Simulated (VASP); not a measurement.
**P2W under strain**

Aim: follow the pressure of P2W through compression, expansion and shear. All runs use PBEsol. Left out of this account: 1 further run (fields: a reference on another mesh). The start is a cell from a database of measured crystal structures.

Main program and level: VASP 6.6.1; PBEsol; plane waves and PAW (P, W).

## 1. The structure

Symmetry: C2/m, No. 12, monoclinic system. The conventional cell has a = 8.500 Å, b = 3.168 Å, c = 7.466 Å, α = 90.00°, β = 119.37°, γ = 90.00°. Nearest to P lie 1 P at 2.19 Å and 3 W at 2.46 to 2.48 Å. P has 5 W at 2.49 to 2.64 Å nearest. Nearest to W lie 8 P at 2.46 to 2.64 Å. Farther neighbours are not listed.

## 2. Bands, cell as listed

Levels along the symmetry lines show where the bands peak and cross; KPOINTS_OPT computes them in the converged potential. PBEsol restores the gradient expansion of exchange and is tuned for the cells of solids.

Contents of INCAR:

```
SYSTEM = P2W
PREC = Accurate
ENCUT = 400
EDIFF = 1E-06
NELM = 100
ISMEAR = -1
SIGMA = 0.05
LREAL = .FALSE.
ALGO = Normal
GGA = PS
NBANDS = 32
LASPH = .TRUE.
LORBIT = 11
LWAVE = .FALSE.
LCHARG = .FALSE.
KPAR = 4
```

Contents of POSCAR:

```
P2W
1.0
    0.0000000000     -3.1680000000      0.0000000000
   -4.2500000000      1.5840000000      0.0000000000
   -0.5886594961      1.5840000000     -6.5065921737
P W
4 2
Direct
    0.8620000000      0.7481000000      0.9759000000
    0.1380000000      0.2519000000      0.0241000000
    0.4012000000      0.1992000000      0.6032000000
    0.5988000000      0.8008000000      0.3968000000
    0.1582000000      0.6099000000      0.7065000000
    0.8418000000      0.3901000000      0.2935000000
```

Contents of KPOINTS:

```
Automatic mesh
0
Gamma
10 10 10
0 0 0
```

Contents of KPOINTS_OPT:

```
Line mode
16
Line-mode
Reciprocal
  0.00000000  -0.50000000   0.00000000 X
  0.00000000   0.00000000   0.00000000 GAMMA

  0.00000000   0.00000000   0.00000000 GAMMA
  0.00000000   0.00000000  -0.50000000 Y

  0.00000000  -0.50000000  -0.50000000 L
  0.00000000   0.00000000   0.00000000 GAMMA

  0.00000000   0.00000000   0.00000000 GAMMA
  0.50000000   0.00000000   0.00000000 Z

  0.50000000  -0.50000000   0.00000000 N
  0.00000000   0.00000000   0.00000000 GAMMA

  0.00000000   0.00000000   0.00000000 GAMMA
  0.50000000   0.00000000  -0.50000000 M

  0.50000000  -0.50000000  -0.50000000 R
  0.00000000   0.00000000   0.00000000 GAMMA
```

Potentials, in the order of the species: P and W (PBE family, release 64).

Launch:

```
$ mpirun -np 4 vasp_std
```

The program printed:

```text
[banner, memory and clock lines left out]
running    4 mpi-ranks, on    1 nodes
 distrk:  each k-point on    1 cores,    4 groups
 distr:  one band on    1 cores,    1 groups

 POSCAR found type information on POSCAR P W
 POSCAR found :  2 types and       6 ions
|                                                                             |
|               ----> ADVICE to this user running VASP <----                  |
|                                                                             |
|     You enforced a specific xc type in the INCAR file but a different       |
|     [... a line on the potential file left out ...]
|     I HOPE YOU KNOW WHAT YOU ARE DOING!                                     |
|                                                                             |

 LDA part: xc-table for (Slater+PW92), standard interpolation
 POSCAR, INCAR and KPOINTS ok, starting setup
 FFT: planning ... GRIDC
 FFT: planning ... GRID_SOFT
 FFT: planning ... GRID
 WAVECAR not read
 entering main loop
       N       E                     dE             d eps       ncg     rms          rms(c)
DAV:   1     0.700234400959E+02    0.70023E+02   -0.11275E+04 18048   0.717E+02
DAV:   2    -0.492064303959E+02   -0.11923E+03   -0.11018E+03 21752   0.175E+02
DAV:   3    -0.553716811870E+02   -0.61653E+01   -0.59904E+01 24152   0.360E+01
DAV:   4    -0.554491686806E+02   -0.77487E-01   -0.77356E-01 21968   0.465E+00
DAV:   5    -0.554504335772E+02   -0.12649E-02   -0.12646E-02 24304   0.540E-01    0.378E+01
DAV:   6    -0.540079640070E+02    0.14425E+01   -0.23252E+00 26272   0.862E+00    0.153E+01
DAV:   7    -0.537547997827E+02    0.25316E+00   -0.71844E-01 23456   0.553E+00    0.976E+00
DAV:   8    -0.536412342036E+02    0.11357E+00   -0.13994E-01 24016   0.247E+00    0.679E-01
DAV:   9    -0.536411677198E+02    0.66484E-04   -0.26303E-02 21928   0.746E-01    0.573E-01
DAV:  10    -0.536408077225E+02    0.36000E-03   -0.18581E-03 23792   0.191E-01    0.298E-01
DAV:  11    -0.536407000133E+02    0.10771E-03   -0.29420E-04 22944   0.825E-02    0.821E-02
DAV:  12    -0.536407075215E+02   -0.75082E-05   -0.81181E-05 23528   0.395E-02    0.209E-02
DAV:  13    -0.536407050919E+02    0.24297E-05   -0.29979E-06 22168   0.908E-03    0.131E-02
DAV:  14    -0.536407040414E+02    0.10505E-05   -0.11004E-06 16520   0.406E-03    0.332E-03
DAV:  15    -0.536407040428E+02   -0.14597E-08   -0.10757E-07 13360   0.161E-03
   1 F= -.53640704E+02 E0= -.53634284E+02  d E =-.128396E-01
 Start KPOINTS_OPT (optional k-point list driver)
k-point batch [1-112\112]
       N       E                     dE             ncg
DAV:   1     0.357350209101E+05   -0.18414E+05     7168
DAV:   2     0.221474510409E+05   -0.13588E+05     8552
DAV:   3     0.214345852601E+05   -0.71287E+03     9496
DAV:   4     0.214259799008E+05   -0.86054E+01     8480
DAV:   5     0.214258476920E+05   -0.13221E+00     9688
DAV:   6     0.214258442221E+05   -0.34699E-02     8480
DAV:   7     0.214258441063E+05   -0.11584E-03     9208
DAV:   8     0.214258441014E+05   -0.48718E-05     6800
DAV:   9     0.214258441010E+05   -0.36603E-06     6256
```

It took 67 s on 4 MPI ranks of Intel Xeon 6975P-C (Granite Rapids), shared host; peak memory 2.9 GiB.

The logs omit lines about the potential files and the build; timing stands in the text.

Parts of OUTCAR (step 2):

```text
ion  position               nearest neighbor table
   1  0.862  0.748  0.976-   2 2.19   6 2.46   5 2.48   5 2.48   2 2.63   2 2.63
   2  0.138  0.252  0.024-   1 2.19   5 2.46   6 2.48   6 2.48   1 2.63   1 2.63
   3  0.401  0.199  0.603-   5 2.49   5 2.49   5 2.53   6 2.64   6 2.64   4 2.76   4 2.76   4 2.78

  LATTYP: Found a base centered monoclinic cell.
 ALAT       =     8.5000000000
 B/A-ratio  =     0.3727058824
 C/A-ratio  =     0.8783529412
 COS(beta)  =    -0.4904018891

 Subroutine GETGRP returns: Found  4 space group operations
 (whereof  4 operations were pure point group operations)

The static configuration has the point symmetry C_2h.

 Found    282 irreducible k-points:

   k-points           NKPTS =    282   k-points in BZ     NKDIM =    282   number of bands    NBANDS=     32

   dimension x,y,z NGX =    24 NGY =   30 NGZ =   48
   dimension x,y,z NGXF=    48 NGYF=   60 NGZF=   96

   ENCUT  =  400.0 eV  29.40 Ry    5.42 a.u.   5.17  7.40 10.96*2*pi/ulx,y,z

   NELECT =      32.0000    total number of electrons

 k-points in reciprocal lattice and weights: Automatic mesh
   0.00000000  0.00000000  0.00000000       0.001
   0.10000000 -0.00000000 -0.00000000       0.004
   0.20000000 -0.00000000 -0.00000000       0.004
   0.30000000 -0.00000000  0.00000000       0.004
   0.40000000  0.00000000  0.00000000       0.004
   0.50000000 -0.00000000 -0.00000000       0.002
   0.00000000  0.10000000 -0.00000000       0.002
   0.10000000  0.10000000 -0.00000000       0.004
   0.20000000  0.10000000 -0.00000000       0.004
[...]
0.00000000  0.40000000  0.50000000       0.002
   0.00000000  0.50000000  0.50000000       0.001

 average (electrostatic) potential at core
       1 -80.0234       2 -80.0234       3 -79.9315       4 -79.9315       5 -36.1253
       6 -36.1253

 E-fermi :   9.3631

 k-point     1 :       0.0000    0.0000    0.0000
  band No.  band energies     occupation
    ...
     12       6.3757      2.00000
     13       7.0559      2.00000
     14       7.2175      2.00000
     15       7.6230      2.00000
     16       9.0422      1.99674
     17       9.8130      0.00025
     18      10.4220      0.00000
     19      11.1640      0.00000
     20      12.3315      0.00000
     21      13.0009      0.00000
    ...

 k-point     2 :       0.1000   -0.0000   -0.0000
  band No.  band energies     occupation
    ...
     12       6.2907      2.00000
     13       6.5152      2.00000
     14       7.1227      2.00000
     15       7.5918      2.00000
     16       9.1634      1.96381
     17       9.9789      0.00001
     18      10.3053      0.00000
     19      11.3050      0.00000
     20      12.1823      0.00000
     21      12.8591      0.00000
    ...

 k-point     3 :       0.2000   -0.0000   -0.0000
  band No.  band energies     occupation
    ...
     12       6.0664      2.00000
     13       6.2522      2.00000
     14       6.9062      2.00000
     15       7.3859      2.00000
     16       9.2518      1.80503
     17       9.4255      0.44616
     18      10.7062      0.00000
     19      11.4502      0.00000
     20      12.2286      0.00000
     21      12.6381      0.00000
    ...

  Total       -1.5621981     -1.5796455     -1.3048479      0.0000000      0.0000000      0.0753696
  in kB      -28.5705759    -28.8896672    -23.8639753      0.0000000      0.0000000      1.3784125
  external PRESSURE =     -27.1080728 kB  Pullay stress =       0.0000000 kB

  energy-cutoff  :      400.00
  volume of cell :       87.60
      direct lattice vectors                 reciprocal lattice vectors
     0.000000000 -3.168000000  0.000000000    -0.117647059 -0.315656566 -0.066201466
    -4.250000000  1.584000000  0.000000000    -0.235294118  0.000000000  0.021287352
    -0.588659496  1.584000000 -6.506592174     0.000000000  0.000000000 -0.153690284

 POSITION                                       TOTAL-FORCE (eV/Angst)
 -----------------------------------------------------------------------------------
     -3.75390     -0.00000     -6.34978         0.097836      0.000000      0.057400
     -1.08476      0.00000     -0.15681        -0.097836      0.000000     -0.057400
     -1.20168     -0.00000     -3.92478         0.055915     -0.000000      0.149102
     -3.63698      0.00000     -2.58182        -0.055915      0.000000     -0.149102
     -3.00796      1.58400     -4.59691        -0.013267      0.000000      0.062668
     -1.83070     -1.58400     -1.90968         0.013267     -0.000000     -0.062668
 -----------------------------------------------------------------------------------
    total drift:                               -0.000000      0.000000      0.000000

  FREE ENERGIE OF THE ION-ELECTRON SYSTEM (eV)
  ---------------------------------------------------
  free  energy   TOTEN  =       -53.6407040428 eV

  energy  without entropy=      -53.6278644068  energy(sigma->0) =      -53.63428422

 total charge
# of ion       s       p       d       tot
------------------------------------------
    1        1.030   1.436   0.000   2.466
    2        1.030   1.436   0.000   2.466
    3        1.033   1.401   0.000   2.434
    4        1.033   1.401   0.000   2.434
    5        0.570   0.702   4.450   5.722
    6        0.570   0.702   4.450   5.722
--------------------------------------------------
tot          5.266   7.079   8.899  21.244

[... 3 further parts left out ...]
```

Spin-orbit coupling is off here; with elements this heavy it splits and shifts levels by tenths of an eV or more. The cell is typed on its shortest vectors, so the axes of tensors and the coordinates of k-points follow the printed cell and not the standard setting. The PAW data sets were made with PBE, which is usual practice but a small mismatch for other functionals. At this level the cell is under a tension of 2.7 GPa, so at these settings it is away from equilibrium. The data set W keeps the semicore shell frozen, which is cheaper and a little less accurate.

Numbers from this step:

| Quantity | Value |
| --- | --- |
| SCF cycles | 15 |
| electrons | 32 |
| bands | 32 |
| irreducible k-points | 282 |
| symmetry operations | 4 |
| free energy (TOTEN) | -53.6407 eV |
| energy at zero smearing | -53.6343 eV |
| Fermi energy | 9.363 eV |
| pressure | -2.711 GPa |
| metallic | yes |

The electronic bands at the labelled points (eV, zero at the Fermi level; # counts the bands kept):

```
          point    #10    #11    #12    #13    #14   #15   #16   #17
              X  -1.92  -1.88  -1.00  -0.44   0.66  1.10  1.22  2.25
0.47 of the way  -2.28  -1.97  -1.90  -0.20   0.91  1.26  1.49  2.40
              Γ  -2.31  -2.15  -1.74  -0.32   0.45  1.06  1.80  2.97
0.53 of the way  -2.35  -2.14  -1.78  -0.26   0.79  1.01  2.06  3.05
              Y  -2.95  -1.53  -1.47  -1.03   1.50  1.72  2.08  2.29
      jump to L  -1.88  -1.19  -1.02  -0.44  -0.27  1.55  1.97  2.00
0.53 of the way  -2.21  -2.15  -1.93   0.02   0.88  0.95  1.48  2.02
              Γ  -2.31  -2.15  -1.74  -0.32   0.45  1.06  1.80  2.97
0.47 of the way  -3.14  -2.57  -2.08  -0.11   0.04  1.42  2.17  2.62
              Z  -3.48  -2.78  -1.98   0.34   1.61  1.76  2.08  2.49
      jump to N  -3.09  -2.74  -1.82  -0.93   0.75  1.41  2.18  2.85
0.47 of the way  -3.16  -2.76  -2.38  -0.47   0.51  1.32  2.12  2.71
              Γ  -2.31  -2.15  -1.74  -0.32   0.45  1.06  1.80  2.97
0.47 of the way  -3.11  -2.75  -2.27  -0.39   0.46  1.22  2.23  2.86
              M  -3.09  -2.74  -1.82  -0.93   0.75  1.41  2.18  2.85
      jump to R  -3.48  -2.78  -1.98   0.34   1.61  1.76  2.08  2.49
0.53 of the way  -3.14  -2.57  -2.08  -0.11   0.04  1.42  2.17  2.62
              Γ  -2.31  -2.15  -1.74  -0.32   0.45  1.06  1.80  2.97
```

Of the projections kept (P, W), the largest for each band there; the rest of the weight can lie on other orbitals:

```
point     #10     #11     #12     #13     #14     #15     #16     #17
    X  P 0.58  W 0.74  W 0.81  W 0.90  P 0.50  W 0.65  P 0.57  W 0.52
    Γ  W 0.63  W 0.70  W 0.53  W 0.95  W 0.69  P 0.76  W 0.56  W 0.71
    Y  W 0.69  W 0.55  W 0.67  W 0.71  W 0.69  W 0.55  W 0.62  W 0.56
    L  P 0.78  W 0.79  W 0.77  W 0.87  W 0.98  W 0.58  P 0.71  P 0.60
    Γ  W 0.63  W 0.70  W 0.53  W 0.95  W 0.69  P 0.76  W 0.56  W 0.71
    Z  W 0.74  W 0.74  W 0.63  W 0.84  W 0.61  P 0.71  W 0.63  W 0.84
```

Force by atom:

```
atom  x (eV/Å)  y (eV/Å)  z (eV/Å)   size
  P1     0.098     0.000     0.057  0.113
  P2    -0.098     0.000    -0.057  0.113
  P3     0.056     0.000     0.149  0.159
  P4    -0.056     0.000    -0.149  0.159
  W5    -0.013     0.000     0.063  0.064
  W6     0.013     0.000    -0.063  0.064
```

There is no gap at this level.

(Part 1 of 4 ends here.)

[Lines on the potential files, build, host, timing and source positions are cut from VASP's logs without a mark.]

[Logs are printed without paths, hosts, clocks, repeated set-up lines and the standing remarks that a program may print on its own settings, such as how far it seeks lower states.]

[Hosts, paths, dates, database ids (printed as entryN), source tags and the programs' standing remarks are cut or masked in the printed files.]

[A measured line is paired with the nearest computed mode of its activity, which favours agreement.]

[In band tables of VASP the shares of atoms and orbitals are scaled to a sum of 1 inside the atoms' spheres.]
